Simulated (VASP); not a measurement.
# MgRh (Pm-3m) in VASP: notebook

Runs on MgRh. Level: r2SCAN. Tasks: relaxation of the atoms.

Program: VASP 6.6.1. These are calculated values, not measurements. Logs are shortened: lines on timing, memory, paths and dates and some standing lists are left out, and cuts for length are marked.

## 1. The cell of the first run

It takes space group Pm-3m (No. 221, cubic). Conventional cell: a = 3.052 Å, b = 3.052 Å, c = 3.052 Å, α = 90.00°, β = 90.00°, γ = 90.00°. Mg (site symmetry m-3m) has 8 Rh at 2.64 Å and 6 Mg at 3.05 Å within 3.5 Å. Within 3.5 Å of Rh (site symmetry m-3m) lie 8 Mg at 2.64 Å and 6 Rh at 3.05 Å.

## 2. Relaxation of the atoms, r2SCAN

Input file POSCAR:

```
MgRh
1.0
    3.0515148300      0.0000000000      0.0000000000
    0.0000000000      3.0515148300      0.0000000000
    0.0000000000      0.0000000000      3.0515148300
Mg Rh
1 1
Direct
    0.0000000000      0.0000000000      0.0000000000
    0.5000000000      0.5000000000      0.5000000000
```

Input file INCAR.step1:

```
ALGO = Normal
EDIFF = 1E-4
ENCUT = 520
GGA = PE
ISMEAR = -1
LASPH = T
LCHARG = F
LREAL = F
LWAVE = T
NELM = 80
PREC = Accurate
SIGMA = 0.1
```

Input file INCAR.step2:

```
ALGO = Normal
EDIFF = 1E-7
EDIFFG = -0.01
ENCUT = 520
IBRION = 2
ISIF = 2
ISMEAR = -1
ISTART = 1
LASPH = T
LCHARG = F
LMIXTAU = T
LREAL = F
LWAVE = F
METAGGA = R2SCAN
NELM = 80
NSW = 50
PREC = Accurate
SIGMA = 0.1
```

Input file KPOINTS:

```
k-points
0
Gamma
  11 11 11
```

Potentials or basis: VASP PAW PBE potentials, release 64 (Mg, Rh_pv).

Run with:

```
$ cat potpaw_PBE.64/Mg/POTCAR potpaw_PBE.64/Rh_pv/POTCAR > POTCAR
$ cp INCAR.step1 INCAR
$ mpirun -np 1 vasp_std > vasp.out
$ cp INCAR.step2 INCAR
$ mpirun -np 1 vasp_std > vasp.out
```

OUTCAR:

```text
EDIFF = 1E-7
   EDIFFG = -0.01
   ENCUT = 520
   IBRION = 2
   ISIF = 2
   ISMEAR = -1
   ISTART = 1
   LASPH = T
   LREAL = F
   METAGGA = R2SCAN
   NELM = 80
   NSW = 50
   PREC = Accurate

 ion  position               nearest neighbor table
   1  0.000  0.000  0.000-   2 2.64   2 2.64   2 2.64   2 2.64   2 2.64   2 2.64   2 2.64   2 2.64

   2  0.500  0.500  0.500-   1 2.64   1 2.64   1 2.64   1 2.64   1 2.64   1 2.64   1 2.64   1 2.64

  LATTYP: Found a simple cubic cell.
 ALAT       =     3.0515148300

  Lattice vectors:

 A1 = (   3.0515148300,   0.0000000000,   0.0000000000)
 A2 = (   0.0000000000,   3.0515148300,   0.0000000000)
 A3 = (   0.0000000000,   0.0000000000,   3.0515148300)

Analysis of symmetry for initial positions (statically):
=====================================================================
 Subroutine PRICEL returns:
 Original cell was already a primitive cell.

 Routine SETGRP: Setting up the symmetry group for a
 simple cubic supercell.

 Subroutine GETGRP returns: Found 48 space group operations
 (whereof 48 operations were pure point group operations)
 out of a pool of 48 trial point group operations.

The static configuration has the point symmetry O_h .

Analysis of symmetry for dynamics (positions and initial velocities):
=====================================================================
 Subroutine PRICEL returns:
 Original cell was already a primitive cell.

 Routine SETGRP: Setting up the symmetry group for a
 simple cubic supercell.

 Subroutine GETGRP returns: Found 48 space group operations
 (whereof 48 operations were pure point group operations)
 out of a pool of 48 trial point group operations.

The dynamic configuration has the point symmetry O_h .

 Subroutine INISYM returns: Found 48 space group operations
 (whereof 48 operations are pure point group operations),
 and found     1 'primitive' translations

----------------------------------------------------------------------------------------

                                     Primitive cell

  volume of cell :      28.4149

  direct lattice vectors                    reciprocal lattice vectors
     3.051514830  0.000000000  0.000000000     0.327706092  0.000000000  0.000000000
     0.000000000  3.051514830  0.000000000     0.000000000  0.327706092  0.000000000
     0.000000000  0.000000000  3.051514830     0.000000000  0.000000000  0.327706092

  length of vectors
     3.051514830  3.051514830  3.051514830     0.327706092  0.327706092  0.327706092

  position of ions in fractional coordinates (direct lattice)
     0.000000000  0.000000000  0.000000000
     0.500000000  0.500000000  0.500000000

  ion indices of the primitive-cell ions
   primitive index   ion index
                 1           1
                 2           2

----------------------------------------------------------------------------------------

 KPOINTS: k-points

Automatic generation of k-mesh.
 Grid dimensions read from file:
 generate k-points for:   11   11   11

 Generating k-lattice:

  Cartesian coordinates                     Fractional coordinates (reciprocal lattice)
     0.029791463  0.000000000  0.000000000     0.090909091  0.000000000  0.000000000
     0.000000000  0.029791463  0.000000000     0.000000000  0.090909091  0.000000000
     0.000000000  0.000000000  0.029791463     0.000000000  0.000000000  0.090909091

  Length of vectors
     0.029791463  0.029791463  0.029791463

  Shift w.r.t. Gamma in fractional coordinates (k-lattice)
     0.000000000  0.000000000  0.000000000

 Subroutine IBZKPT returns following result:
 ===========================================

 Found     56 irreducible k-points:

 Following reciprocal coordinates:
            Coordinates               Weight
  0.000000  0.000000  0.000000      1.000000
  0.090909  0.000000  0.000000      6.000000
  0.181818  0.000000  0.000000      6.000000
  0.272727  0.000000  0.000000      6.000000
  0.363636  0.000000  0.000000      6.000000
  0.454545  0.000000  0.000000      6.000000
[... 16 lines left out ...]
  0.181818  0.090909  0.090909     24.000000
  0.272727  0.090909  0.090909     24.000000
 [... further k-points ...]
   k-points           NKPTS =     56   k-points in BZ     NKDIM =     56   number of bands    NBANDS=     12
   number of dos      NEDOS =    301   number of ions     NIONS =      2
   total plane-waves  NPLWV =  13824
   dimension x,y,z NGX =    24 NGY =   24 NGZ =   24
   dimension x,y,z NGXF=    48 NGYF=   48 NGZF=   48
   ions per type =               1   1
   NGX,Y,Z   is equivalent  to a cutoff of  13.08, 13.08, 13.08 a.u.
   NGXF,Y,Z  is equivalent  to a cutoff of  26.15, 26.15, 26.15 a.u.
 SYSTEM =  unknown system
   PREC   = accura    normal or accurate (medium, high low for compatibility)
   ISTART =      1    job   : 0-new  1-cont  2-samecut
   ICHARG =      0    charge: 1-file 2-atom 10-const
   ISPIN  =      1    spin polarized calculation?
   LNONCOLLINEAR =      F non collinear calculations
   LSORBIT =      F    spin-orbit coupling
   LASPH  =      T    aspherical Exc in radial PAW
   ENCUT  =  520.0 eV  38.22 Ry    6.18 a.u.   5.67  5.67  5.67*2*pi/ulx,y,z
   NELM   =     80;   NELMIN=  2; NELMDL=  0     # of ELM steps
   EDIFF  = 0.1E-06   stopping-criterion for ELM
   LREAL  =      F    real-space projection
   EDIFFG = -.1E-01   stopping-criterion for IOM
   NSW    =     50    number of steps for IOM
   IBRION =      2    ionic relax: 0-MD 1-quasi-New 2-CG
   NFREE  =      1    steps in history (QN), initial steepest desc. (CG)
   ISIF   =      2    stress and relaxation
   ISYM   =      2    0-nonsym 1-usesym 2-fastsym
   POTIM  = 0.5000    time-step for ionic-motion
   TEBEG  =    0.0;   TEEND  =   0.0 temperature during run
   PSTRESS=    0.0 pullay stress
   NELECT =      17.0000    total number of electrons
   NUPDOWN=      -1.0000    fix difference up-down
   EMIN   =  10.00;   EMAX   =-10.00  energy-range for DOS
   EFERMI =   0.00;   METHOD = LEGACY
   ISMEAR =    -1;   SIGMA  =   0.10  broadening in eV -4-tet -1-fermi 0-gaus
   EFERMI_NEDOS =   21; number of points for ismear=-14 and -15
   IALGO  =     38    algorithm
   IMIX   =      4    mixing-type and parameters
     AMIX     =   0.40;   BMIX     =  1.00
     AMIX_MAG =   1.60;   BMIX_MAG =  1.00
  volume/ion in A,a.u.               =      14.21        95.88
  Fermi-wavevector in a.u.,A,eV,Ry     =   1.379460  2.606801 25.890646  1.902909
  Thomas-Fermi vector in A             =   2.504427
   LORBIT       =      0    0 simple, 1 ext, 2 COOP (PROOUT), +10 PAW based schemes
   METAGGA = R2SCAN    functional components
   LHFCALC =     F    Hartree Fock is set to
   AEXX    =    0.0000 exact exchange contribution
   IVDW    =     0    specifies the selected vdW correction
   LEPSILON=     F    determine dielectric tensor
   LRPA    =     F    only Hartree local field effects (RPA)
 conjugate gradient relaxation of ions
 non-spin polarized calculation
  energy-cutoff  :      520.00
  volume of cell :       28.41
 maximum number of plane-waves:       784
 NGX is ok and might be reduce to    24
   NGX = 11   NGY = 11   NGZ = 11

 number of electron      17.0000002 magnetization

 Free energy of the ion-electron system (eV)
  ---------------------------------------------------
  ext. energy  EPLUGINS =         0.00000000
  ---------------------------------------------------
  free energy    TOTEN  =       -29.25063327 eV

  energy without entropy =      -29.21435805  energy(sigma->0) =      -29.23249566

 E-fermi :   7.1164     XC(G=0): -12.8192

 val. band max:        7.1111707520   @ k =   0.3636   0.3636   0.1818
 cond. band min:       7.2223083930   @ k =   0.4545   0.3636   0.0000
 fundamental gap:      0.1111376410
 Fermi energy:         7.1164383871

 k-point     1 :       0.0000    0.0000    0.0000
  band No.  band energies     occupation
      1     -39.5100      2.00000
      2     -39.5100      2.00000
      3     -39.5100      2.00000
      4      -0.4329      2.00000
      5       3.8829      2.00000
      6       3.8829      2.00000
      7       6.8193      1.90251
      8       6.8193      1.90251
      9       6.8193      1.90251
     10      16.2746      0.00000
     11      16.2746      0.00000
     12      16.2746      0.00000

 k-point     2 :       0.0909    0.0000    0.0000
  band No.  band energies     occupation
      1     -39.5199      2.00000
      2     -39.5092      2.00000
      3     -39.5092      2.00000
      4      -0.2733      2.00000
      5       3.9250      2.00000
      6       3.9594      2.00000
      7       6.7108      1.96598
      8       6.7108      1.96598
      9       6.8313      1.89073
     10      15.1635      0.00000
     11      16.5062      0.00000
     12      16.5062      0.00000

 k-point     3 :       0.1818    0.0000    0.0000
  band No.  band energies     occupation
      1     -39.5463      2.00000
      2     -39.5072      2.00000
      3     -39.5072      2.00000
      4       0.1887      2.00000
      5       4.0409      2.00000
      6       4.1619      2.00000
      7       6.4370      1.99776
      8       6.4370      1.99776
      9       6.8638      1.85194
     10      13.2839      0.00000
     11      17.1391      0.00000
     12      17.1391      0.00000
[... 286 lines left out ...]
 k-point    23 :       0.1818    0.0909    0.0909
  band No.  band energies     occupation
      1     -39.5446      2.00000
      2     -39.5164      2.00000
      3     -39.5158      2.00000
      4       0.4962      2.00000
      5       4.1758      2.00000
      6       4.2741      2.00000
      7       6.3230      1.99928
      8       6.3245      1.99927
      9       6.6434      1.98250
     10      13.5883      0.00000
     11      15.8448      0.00000
     12      16.4473      0.00000

 k-point    24 :       0.2727    0.0909    0.0909
  band No.  band energies     occupation
      1     -39.5788      2.00000
      2     -39.5135      2.00000
      3     -39.5131      2.00000
      4       1.1913      2.00000
      5       4.3340      2.00000
      6       4.4909      2.00000
      7       5.9680      1.99998
      8       6.0652      1.99995
      9       6.6872      1.97301
     10      11.7654      0.00000
     11      16.4202      0.00000
     12      17.2291      0.00000

 [... further k-points ...]

------------------------ aborting loop because EDIFF is reached ----------------------------------------

  FORCE on cell =-STRESS in cart. coord.  units (eV):
  Direction    XX          YY          ZZ          XY          YZ          ZX
  --------------------------------------------------------------------------------------
  -------------------------------------------------------------------------------------
  Total        0.9315276      0.9315276      0.9315276     -0.0000000      0.0000000     -0.0000000
  in kB       52.5242501     52.5242501     52.5242501     -0.0000000      0.0000000     -0.0000000
  external PRESSURE =      52.5242501 kB  Pullay stress =       0.0000000 kB

 VOLUME and BASIS-vectors are now :
 -----------------------------------------------------------------------------
  energy-cutoff  :      520.00
  volume of cell :       28.41
      direct lattice vectors                 reciprocal lattice vectors
     3.051514830  0.000000000  0.000000000     0.327706092  0.000000000  0.000000000
     0.000000000  3.051514830  0.000000000     0.000000000  0.327706092  0.000000000
     0.000000000  0.000000000  3.051514830     0.000000000  0.000000000  0.327706092

 POSITION                                       TOTAL-FORCE (eV/Angst)
 -----------------------------------------------------------------------------------
      0.00000      0.00000      0.00000         0.000000      0.000000      0.000000
      1.52576      1.52576      1.52576         0.000000      0.000000      0.000000
 -----------------------------------------------------------------------------------
    total drift:                                0.000000     -0.000000     -0.000000

  FREE ENERGIE OF THE ION-ELECTRON SYSTEM (eV)
  ---------------------------------------------------
  free  energy   TOTEN  =       -29.2506332710 eV

  energy  without entropy=      -29.2143580544  energy(sigma->0) =      -29.23249566

 reached required accuracy - stopping structural energy minimisation
```

It took 34 s on 1 thread of AMD EPYC 9R45 (Zen 5), shared host; peak memory 0.13 GiB.

Results:

```
Free energy             : -29.2506 eV
Pressure after relaxing : 5.3 GPa
Band gap on the k mesh  : zero (an odd number of electrons rules out a gap without spin polarisation)
```

Final structure:
```yaml
crystal:
  lattice:
    - [3.05151, 0.00000, 0.00000]
    - [0.00000, 3.05151, 0.00000]
    - [0.00000, 0.00000, 3.05151]
  atoms:
    - { symbol: Mg, position: [0.00000, 0.00000, 0.00000] }
    - { symbol: Rh, position: [0.50000, 0.50000, 0.50000] }
```

Levels at points of the mesh, in eV from the Fermi level:
```
           k point  band 6  band 7  band 8  band 9  band 10  band 11  band 12
(0.00, 0.00, 0.00)   -3.23   -0.30   -0.30   -0.30     9.16     9.16     9.16
```

Caveat: the relaxation stopped at its first step, so nothing moved; the PAW data sets were made with another functional, which shifts forces and pressure a little.

[end of part 1 of 2]

The gap in the log of VASP goes by the Fermi energy; the results here count the filled bands.